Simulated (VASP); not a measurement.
# LiPb (P4/mmm) in VASP: notebook

LiPb is run at these levels: r2SCAN; tasks: single point.

All numbers are computed with VASP 6.6.1; they aren't measurements. Logs are shortened: lines on timing, memory, paths and dates and some standing lists are left out, and cuts for length are marked.

### Step 1. The cell of the first run

Symmetry: P4/mmm, No. 123, tetragonal system. Conventional cell: a = 3.522 Å, b = 3.522 Å, c = 3.698 Å, α = 90.00°, β = 90.00°, γ = 90.00°. Within 4.1 Å of Li (site symmetry 4/mmm) lie 8 Pb at 3.10 Å and 6 Li at 3.52 to 3.70 Å. Pb (site symmetry 4/mmm) has 8 Li at 3.10 Å and 6 Pb at 3.52 to 3.70 Å within 4.1 Å.

### Step 2. Single point, r2SCAN (strain +0.000 along x and y, +0.050 along z)

POSCAR reads:

```
LiPb
1.0
    3.5220000000      0.0000000000      0.0000000000
    0.0000000000      3.5220000000      0.0000000000
    0.0000000000      0.0000000000      3.6981000000
Li Pb
1 1
Direct
    0.5000000000      0.5000000000      0.5000000000
    0.0000000000      0.0000000000      0.0000000000
```

INCAR.step1 reads:

```
SYSTEM = LiPb
  PREC = Accurate
  ENCUT = 520
  ISMEAR = 0
  SIGMA = 0.15
  LREAL = .FALSE.
  LASPH = .TRUE.
  NELM = 80
  NBANDS = 16
  GGA = PE
  ALGO = Normal
  EDIFF = 1E-4
  LWAVE = .TRUE.
  LCHARG = .FALSE.
```

INCAR.step2 reads:

```
SYSTEM = LiPb
  PREC = Accurate
  ENCUT = 520
  EDIFF = 1E-6
  ISMEAR = 0
  SIGMA = 0.15
  LREAL = .FALSE.
  LASPH = .TRUE.
  NELM = 80
  ALGO = Normal
  ISIF = 2
  LWAVE = .FALSE.
  LCHARG = .FALSE.
  METAGGA = R2SCAN
  LMIXTAU = .TRUE.
  NBANDS = 16
  ISTART = 1
```

KPOINTS reads:

```
regular mesh
0
G
  14 14 14
  0 0 0
```

Potentials or basis: VASP PAW PBE potentials, release 64 (Li_sv, Pb_d).

Started as:

```
cat potpaw_PBE.64/Li_sv/POTCAR potpaw_PBE.64/Pb_d/POTCAR > POTCAR
cp INCAR.step1 INCAR
mpirun -np 1 vasp_std > vasp.out
cp INCAR.step2 INCAR
mpirun -np 1 vasp_std > vasp.out
```

OUTCAR:

```text
SYSTEM = LiPb
   PREC = Accurate
   ENCUT = 520
   EDIFF = 1E-6
   ISMEAR = 0
   LREAL = .FALSE.
   LASPH = .TRUE.
   NELM = 80
   ISIF = 2
   METAGGA = R2SCAN
   ISTART = 1

 ion  position               nearest neighbor table
   1  0.500  0.500  0.500-   2 3.10   2 3.10   2 3.10   2 3.10   2 3.10   2 3.10   2 3.10   2 3.10

   2  0.000  0.000  0.000-   1 3.10   1 3.10   1 3.10   1 3.10   1 3.10   1 3.10   1 3.10   1 3.10

  LATTYP: Found a simple tetragonal cell.
 ALAT       =     3.5220000000
 C/A-ratio  =     1.0500000000

  Lattice vectors:

 A1 = (   3.5220000000,   0.0000000000,   0.0000000000)
 A2 = (   0.0000000000,   3.5220000000,   0.0000000000)
 A3 = (   0.0000000000,   0.0000000000,   3.6981000000)

Analysis of symmetry for initial positions (statically):
=====================================================================
 Subroutine PRICEL returns:
 Original cell was already a primitive cell.

 Routine SETGRP: Setting up the symmetry group for a
 simple tetragonal supercell.

 Subroutine GETGRP returns: Found 16 space group operations
 (whereof 16 operations were pure point group operations)
 out of a pool of 16 trial point group operations.

The static configuration has the point symmetry D_4h.

Analysis of symmetry for dynamics (positions and initial velocities):
=====================================================================
 Subroutine PRICEL returns:
 Original cell was already a primitive cell.

 Routine SETGRP: Setting up the symmetry group for a
 simple tetragonal supercell.

 Subroutine GETGRP returns: Found 16 space group operations
 (whereof 16 operations were pure point group operations)
 out of a pool of 16 trial point group operations.

The dynamic configuration has the point symmetry D_4h.

 Subroutine INISYM returns: Found 16 space group operations
 (whereof 16 operations are pure point group operations),
 and found     1 'primitive' translations

----------------------------------------------------------------------------------------

                                     Primitive cell

  volume of cell :      45.8730

  direct lattice vectors                    reciprocal lattice vectors
     3.522000000  0.000000000  0.000000000     0.283929585  0.000000000  0.000000000
     0.000000000  3.522000000  0.000000000     0.000000000  0.283929585  0.000000000
     0.000000000  0.000000000  3.698100000     0.000000000  0.000000000  0.270409129

  length of vectors
     3.522000000  3.522000000  3.698100000     0.283929585  0.283929585  0.270409129

[... 82 lines left out ...]
   EDIFFG = 0.1E-04   stopping-criterion for IOM
   NSW    =      0    number of steps for IOM
   IBRION =     -1    ionic relax: 0-MD 1-quasi-New 2-CG
   NFREE  =      0    steps in history (QN), initial steepest desc. (CG)
   ISIF   =      2    stress and relaxation
   ISYM   =      2    0-nonsym 1-usesym 2-fastsym
   POTIM  = 0.5000    time-step for ionic-motion
   TEBEG  =    0.0;   TEEND  =   0.0 temperature during run
   PSTRESS=    0.0 pullay stress
   NELECT =      17.0000    total number of electrons
   NUPDOWN=      -1.0000    fix difference up-down
   EMIN   =  10.00;   EMAX   =-10.00  energy-range for DOS
   EFERMI =   0.00;   METHOD = LEGACY
   ISMEAR =     0;   SIGMA  =   0.15  broadening in eV -4-tet -1-fermi 0-gaus
   EFERMI_NEDOS =   21; number of points for ismear=-14 and -15
   IALGO  =     38    algorithm
   IMIX   =      4    mixing-type and parameters
     AMIX     =   0.40;   BMIX     =  1.00
     AMIX_MAG =   1.60;   BMIX_MAG =  1.00
  volume/ion in A,a.u.               =      22.94       154.78
  Fermi-wavevector in a.u.,A,eV,Ry     =   1.175904  2.222137 18.813472  1.382751
  Thomas-Fermi vector in A             =   2.312277
   LORBIT       =      0    0 simple, 1 ext, 2 COOP (PROOUT), +10 PAW based schemes
   METAGGA = R2SCAN    functional components
   LHFCALC =     F    Hartree Fock is set to
   AEXX    =    0.0000 exact exchange contribution
   IVDW    =     0    specifies the selected vdW correction
   LEPSILON=     F    determine dielectric tensor
   LRPA    =     F    only Hartree local field effects (RPA)
 non-spin polarized calculation
 Gauss-broadening in eV      SIGMA  =   0.15
  energy-cutoff  :      520.00
  volume of cell :       45.87
 maximum number of plane-waves:      1261
 NGX is ok and might be reduce to    28
   NGX = 13   NGY = 13   NGZ = 13

 number of electron      17.0000009 magnetization

 Free energy of the ion-electron system (eV)
  ---------------------------------------------------
  ext. energy  EPLUGINS =         0.00000000
  ---------------------------------------------------
  free energy    TOTEN  =       -59.32349207 eV

  energy without entropy =      -59.31613358  energy(sigma->0) =      -59.31981283

 E-fermi :   5.1888     XC(G=0): -10.0266

 val. band max:        5.1886870930   @ k =   0.4286   0.2857   0.2143
 cond. band min:       5.1982941173   @ k =   0.4286   0.3571   0.4286
 fundamental gap:      0.0096070243
 Fermi energy:         5.1888341161

 k-point     1 :       0.0000    0.0000    0.0000
  band No.  band energies     occupation
      1     -43.3302      2.00000
      2     -12.2797      2.00000
      3     -12.2333      2.00000
      4     -12.0182      2.00000
      5     -12.0182      2.00000
      6     -11.9993      2.00000
[... 433 lines left out ...]
      3     -12.1131      2.00000
      4     -12.0889      2.00000
      5     -12.0464      2.00000
      6     -12.0266      2.00000
[... 8 lines left out ...]
     15      17.5594      0.00000
     16      18.6071      0.00000

 [... further k-points ...]

------------------------ aborting loop because EDIFF is reached ----------------------------------------

  FORCE on cell =-STRESS in cart. coord.  units (eV):
  Direction    XX          YY          ZZ          XY          YZ          ZX
  --------------------------------------------------------------------------------------
  -------------------------------------------------------------------------------------
  Total       -0.2087909     -0.2087909     -0.5943096      0.0000000      0.0000000     -0.0000000
  in kB       -7.2923061     -7.2923061    -20.7570663      0.0000000      0.0000000     -0.0000000
  external PRESSURE =     -11.7805595 kB  Pullay stress =       0.0000000 kB

 VOLUME and BASIS-vectors are now :
 -----------------------------------------------------------------------------
  energy-cutoff  :      520.00
  volume of cell :       45.87
      direct lattice vectors                 reciprocal lattice vectors
     3.522000000  0.000000000  0.000000000     0.283929585  0.000000000  0.000000000
     0.000000000  3.522000000  0.000000000     0.000000000  0.283929585  0.000000000
     0.000000000  0.000000000  3.698100000     0.000000000  0.000000000  0.270409129

 POSITION                                       TOTAL-FORCE (eV/Angst)
 -----------------------------------------------------------------------------------
      1.76100      1.76100      1.84905         0.000000      0.000000      0.000000
      0.00000      0.00000      0.00000         0.000000      0.000000      0.000000
 -----------------------------------------------------------------------------------
    total drift:                               -0.000000      0.000000      0.000000

  FREE ENERGIE OF THE ION-ELECTRON SYSTEM (eV)
  ---------------------------------------------------
  free  energy   TOTEN  =       -59.3234920736 eV

  energy  without entropy=      -59.3161335816  energy(sigma->0) =      -59.31981283
```

OSZICAR.step1:

```text
N       E                     dE             d eps       ncg     rms          rms(c)
DAV:   1     0.132390800585E+03    0.13239E+03   -0.77586E+03  9224   0.113E+03
DAV:   2     0.320119300190E+01   -0.12919E+03   -0.12435E+03 10120   0.305E+02
DAV:   3    -0.586393625224E+01   -0.90651E+01   -0.89676E+01 17184   0.729E+01
DAV:   4    -0.606436152873E+01   -0.20043E+00   -0.19952E+00 11256   0.869E+00
DAV:   5    -0.607178775606E+01   -0.74262E-02   -0.74211E-02 14744   0.169E+00    0.109E+00
DAV:   6    -0.603260879058E+01    0.39179E-01   -0.50518E-02 11992   0.339E+00    0.528E-01
DAV:   7    -0.602392346445E+01    0.86853E-02   -0.18428E-02 12808   0.179E+00    0.159E-01
DAV:   8    -0.602326020781E+01    0.66326E-03   -0.12537E-03 13384   0.463E-01    0.158E-02
DAV:   9    -0.602326628508E+01   -0.60773E-05   -0.98595E-05  9632   0.976E-02
   1 F= -.60232663E+01 E0= -.60193723E+01  d E =-.778787E-02
```

Wall time 8.2 min (1 thread of Intel Xeon Platinum 8559C (Emerald Rapids), shared host); peak memory 0.32 GiB.

What came out:

```
Free energy            : -59.3235 eV
Band gap on the k mesh : zero (an odd number of electrons rules out a gap without spin polarisation)
```

Caveat: the cell differs from its parent crystal (strain +0.000 along x and y, +0.050 along z); the cutoff is under 1.25 times the usual one of these potentials, so pressure, stress and relaxed cells hold a basis-set (Pulay) error; the PAW data sets were made with another functional, which shifts forces and pressure a little; spin-orbit coupling is left out, which moves the levels of the heavy elements.

### Step 3. Single point, r2SCAN (strain +0.025 along x and y, +0.000 along z)

POSCAR reads:

```
LiPb
1.0
    3.6100500000      0.0000000000      0.0000000000
    0.0000000000      3.6100500000      0.0000000000
    0.0000000000      0.0000000000      3.5220000000
Li Pb
1 1
Direct
    0.5000000000      0.5000000000      0.5000000000
    0.0000000000      0.0000000000      0.0000000000
```

INCAR.step1 reads:

```
SYSTEM = LiPb
PREC = Accurate
ENCUT = 520
ISMEAR = 0
SIGMA = 0.15
LREAL = .False.
LASPH = .True.
NELM = 60
NBANDS = 16
GGA = PE
ALGO = Normal
EDIFF = 1E-4
LWAVE = .True.
LCHARG = .False.
```

INCAR.step2 reads:

```
SYSTEM = LiPb
PREC = Accurate
ENCUT = 520
EDIFF = 1E-6
ISMEAR = 0
SIGMA = 0.15
LREAL = .False.
LASPH = .True.
NELM = 60
ALGO = Normal
ISIF = 2
LWAVE = .False.
LCHARG = .True.
METAGGA = R2SCAN
LMIXTAU = .True.
LELF = .True.
LVHAR = .True.
NBANDS = 16
ISTART = 1
```

KPOINTS reads:

```
Automatic mesh
0
Gamma
  14 14 14
  0 0 0
```

Potentials or basis: VASP PAW PBE potentials, release 64 (Li_sv, Pb_d).

Started as:

```
cat potpaw_PBE.64/Li_sv/POTCAR potpaw_PBE.64/Pb_d/POTCAR > POTCAR
cp INCAR.step1 INCAR
mpirun -np 1 vasp_std > vasp.out
cp INCAR.step2 INCAR
mpirun -np 1 vasp_std > vasp.out
```

OUTCAR:

```text
SYSTEM = LiPb
   PREC = Accurate
   ENCUT = 520
   EDIFF = 1E-6
   ISMEAR = 0
   LREAL = .False.
   LASPH = .True.
   NELM = 60
   ISIF = 2
   METAGGA = R2SCAN
   ISTART = 1

 ion  position               nearest neighbor table
   1  0.500  0.500  0.500-   2 3.10   2 3.10   2 3.10   2 3.10   2 3.10   2 3.10   2 3.10   2 3.10

   2  0.000  0.000  0.000-   1 3.10   1 3.10   1 3.10   1 3.10   1 3.10   1 3.10   1 3.10   1 3.10

  LATTYP: Found a simple tetragonal cell.
 ALAT       =     3.6100500000
 C/A-ratio  =     0.9756097561

  Lattice vectors:

 A1 = (   3.6100500000,   0.0000000000,   0.0000000000)
 A2 = (   0.0000000000,   3.6100500000,   0.0000000000)
 A3 = (   0.0000000000,   0.0000000000,   3.5220000000)

Analysis of symmetry for initial positions (statically):
=====================================================================
 Subroutine PRICEL returns:
 Original cell was already a primitive cell.

 Routine SETGRP: Setting up the symmetry group for a
 simple tetragonal supercell.

 Subroutine GETGRP returns: Found 16 space group operations
 (whereof 16 operations were pure point group operations)
 out of a pool of 16 trial point group operations.

The static configuration has the point symmetry D_4h.

Analysis of symmetry for dynamics (positions and initial velocities):
=====================================================================
 Subroutine PRICEL returns:
 Original cell was already a primitive cell.

 Routine SETGRP: Setting up the symmetry group for a
 simple tetragonal supercell.

 Subroutine GETGRP returns: Found 16 space group operations
 (whereof 16 operations were pure point group operations)
 out of a pool of 16 trial point group operations.

The dynamic configuration has the point symmetry D_4h.

 Subroutine INISYM returns: Found 16 space group operations
 (whereof 16 operations are pure point group operations),
 and found     1 'primitive' translations

[... 115 lines left out ...]
  volume/ion in A,a.u.               =      22.95       154.88
  Fermi-wavevector in a.u.,A,eV,Ry     =   1.175671  2.221696 18.806010  1.382203
  Thomas-Fermi vector in A             =   2.312048
   LORBIT       =      0    0 simple, 1 ext, 2 COOP (PROOUT), +10 PAW based schemes
   METAGGA = R2SCAN    functional components
   LHFCALC =     F    Hartree Fock is set to
   AEXX    =    0.0000 exact exchange contribution
   IVDW    =     0    specifies the selected vdW correction
   LEPSILON=     F    determine dielectric tensor
   LRPA    =     F    only Hartree local field effects (RPA)
 non-spin polarized calculation
 Gauss-broadening in eV      SIGMA  =   0.15
  energy-cutoff  :      520.00
  volume of cell :       45.90
 maximum number of plane-waves:      1269
 NGX is ok and might be reduce to    28
   NGX = 13   NGY = 13   NGZ = 13

 number of electron      17.0000000 magnetization

 Free energy of the ion-electron system (eV)
  ---------------------------------------------------
  ext. energy  EPLUGINS =         0.00000000
  ---------------------------------------------------
  free energy    TOTEN  =       -59.32819683 eV

  energy without entropy =      -59.32081130  energy(sigma->0) =      -59.32450407

 E-fermi :   5.1802     XC(G=0): -10.0235

 val. band max:        5.1720911025   @ k =   0.2143   0.0714   0.2857
 cond. band min:       5.1851915811   @ k =   0.4286   0.4286   0.3571
 fundamental gap:      0.0131004786
 Fermi energy:         5.1802322155

 k-point     1 :       0.0000    0.0000    0.0000
  band No.  band energies     occupation
      1     -43.3434      2.00000
      2     -12.2705      2.00000
      3     -12.2434      2.00000
      4     -12.0235      2.00000
      5     -12.0134      2.00000
      6     -12.0134      2.00000
[... 433 lines left out ...]
      3     -12.1166      2.00000
      4     -12.0664      2.00000
      5     -12.0414      2.00000
      6     -12.0345      2.00000
[... 8 lines left out ...]
     15      16.8532      0.00000
     16      19.1195      0.00000

 [... further k-points ...]

------------------------ aborting loop because EDIFF is reached ----------------------------------------

  FORCE on cell =-STRESS in cart. coord.  units (eV):
  Direction    XX          YY          ZZ          XY          YZ          ZX
  --------------------------------------------------------------------------------------
  -------------------------------------------------------------------------------------
  Total       -0.4625010     -0.4625010     -0.2088504      0.0000000      0.0000000     -0.0000000
  in kB      -16.1438637    -16.1438637     -7.2900442      0.0000000      0.0000000     -0.0000000
  external PRESSURE =     -13.1925906 kB  Pullay stress =       0.0000000 kB

 VOLUME and BASIS-vectors are now :
 -----------------------------------------------------------------------------
  energy-cutoff  :      520.00
  volume of cell :       45.90
      direct lattice vectors                 reciprocal lattice vectors
     3.610050000  0.000000000  0.000000000     0.277004474  0.000000000  0.000000000
     0.000000000  3.610050000  0.000000000     0.000000000  0.277004474  0.000000000
     0.000000000  0.000000000  3.522000000     0.000000000  0.000000000  0.283929585

 POSITION                                       TOTAL-FORCE (eV/Angst)
 -----------------------------------------------------------------------------------
      1.80503      1.80503      1.76100         0.000000      0.000000      0.000000
      0.00000      0.00000      0.00000         0.000000      0.000000      0.000000
 -----------------------------------------------------------------------------------
    total drift:                               -0.000000      0.000000      0.000000

  FREE ENERGIE OF THE ION-ELECTRON SYSTEM (eV)
  ---------------------------------------------------
  free  energy   TOTEN  =       -59.3281968330 eV

  energy  without entropy=      -59.3208113011  energy(sigma->0) =      -59.32450407
```

OUTCAR.step1:

```text
SYSTEM = LiPb
   PREC = Accurate
   ENCUT = 520
   ISMEAR = 0
   LREAL = .False.
   LASPH = .True.
[... 680 lines left out ...]
      1.80503      1.80503      1.76100         0.000000      0.000000      0.000000
      0.00000      0.00000      0.00000         0.000000      0.000000      0.000000
 -----------------------------------------------------------------------------------
    total drift:                               -0.000000      0.000000      0.000000

  FREE ENERGIE OF THE ION-ELECTRON SYSTEM (eV)
  ---------------------------------------------------
  free  energy   TOTEN  =        -6.0287759916 eV

  energy  without entropy=       -6.0214666808  energy(sigma->0) =       -6.02512134
```

Run time: 7.7 min. Hardware: 1 thread of Intel Xeon Platinum 8559C (Emerald Rapids), shared host; peak memory 0.32 GiB.

What came out:

```yaml
Free_energy: -59.3282 eV
Band_gap_on_the_k_mesh: zero (an odd number of electrons rules out a gap without spin polarisation)
```

Caveat: the cell differs from its parent crystal (strain +0.025 along x and y, +0.000 along z); the cutoff is under 1.25 times the usual one of these potentials, so pressure, stress and relaxed cells hold a basis-set (Pulay) error; the PAW data sets were made with another functional, which shifts forces and pressure a little; spin-orbit coupling is left out, which moves the levels of the heavy elements.

(Continued in part 2 of 2.)
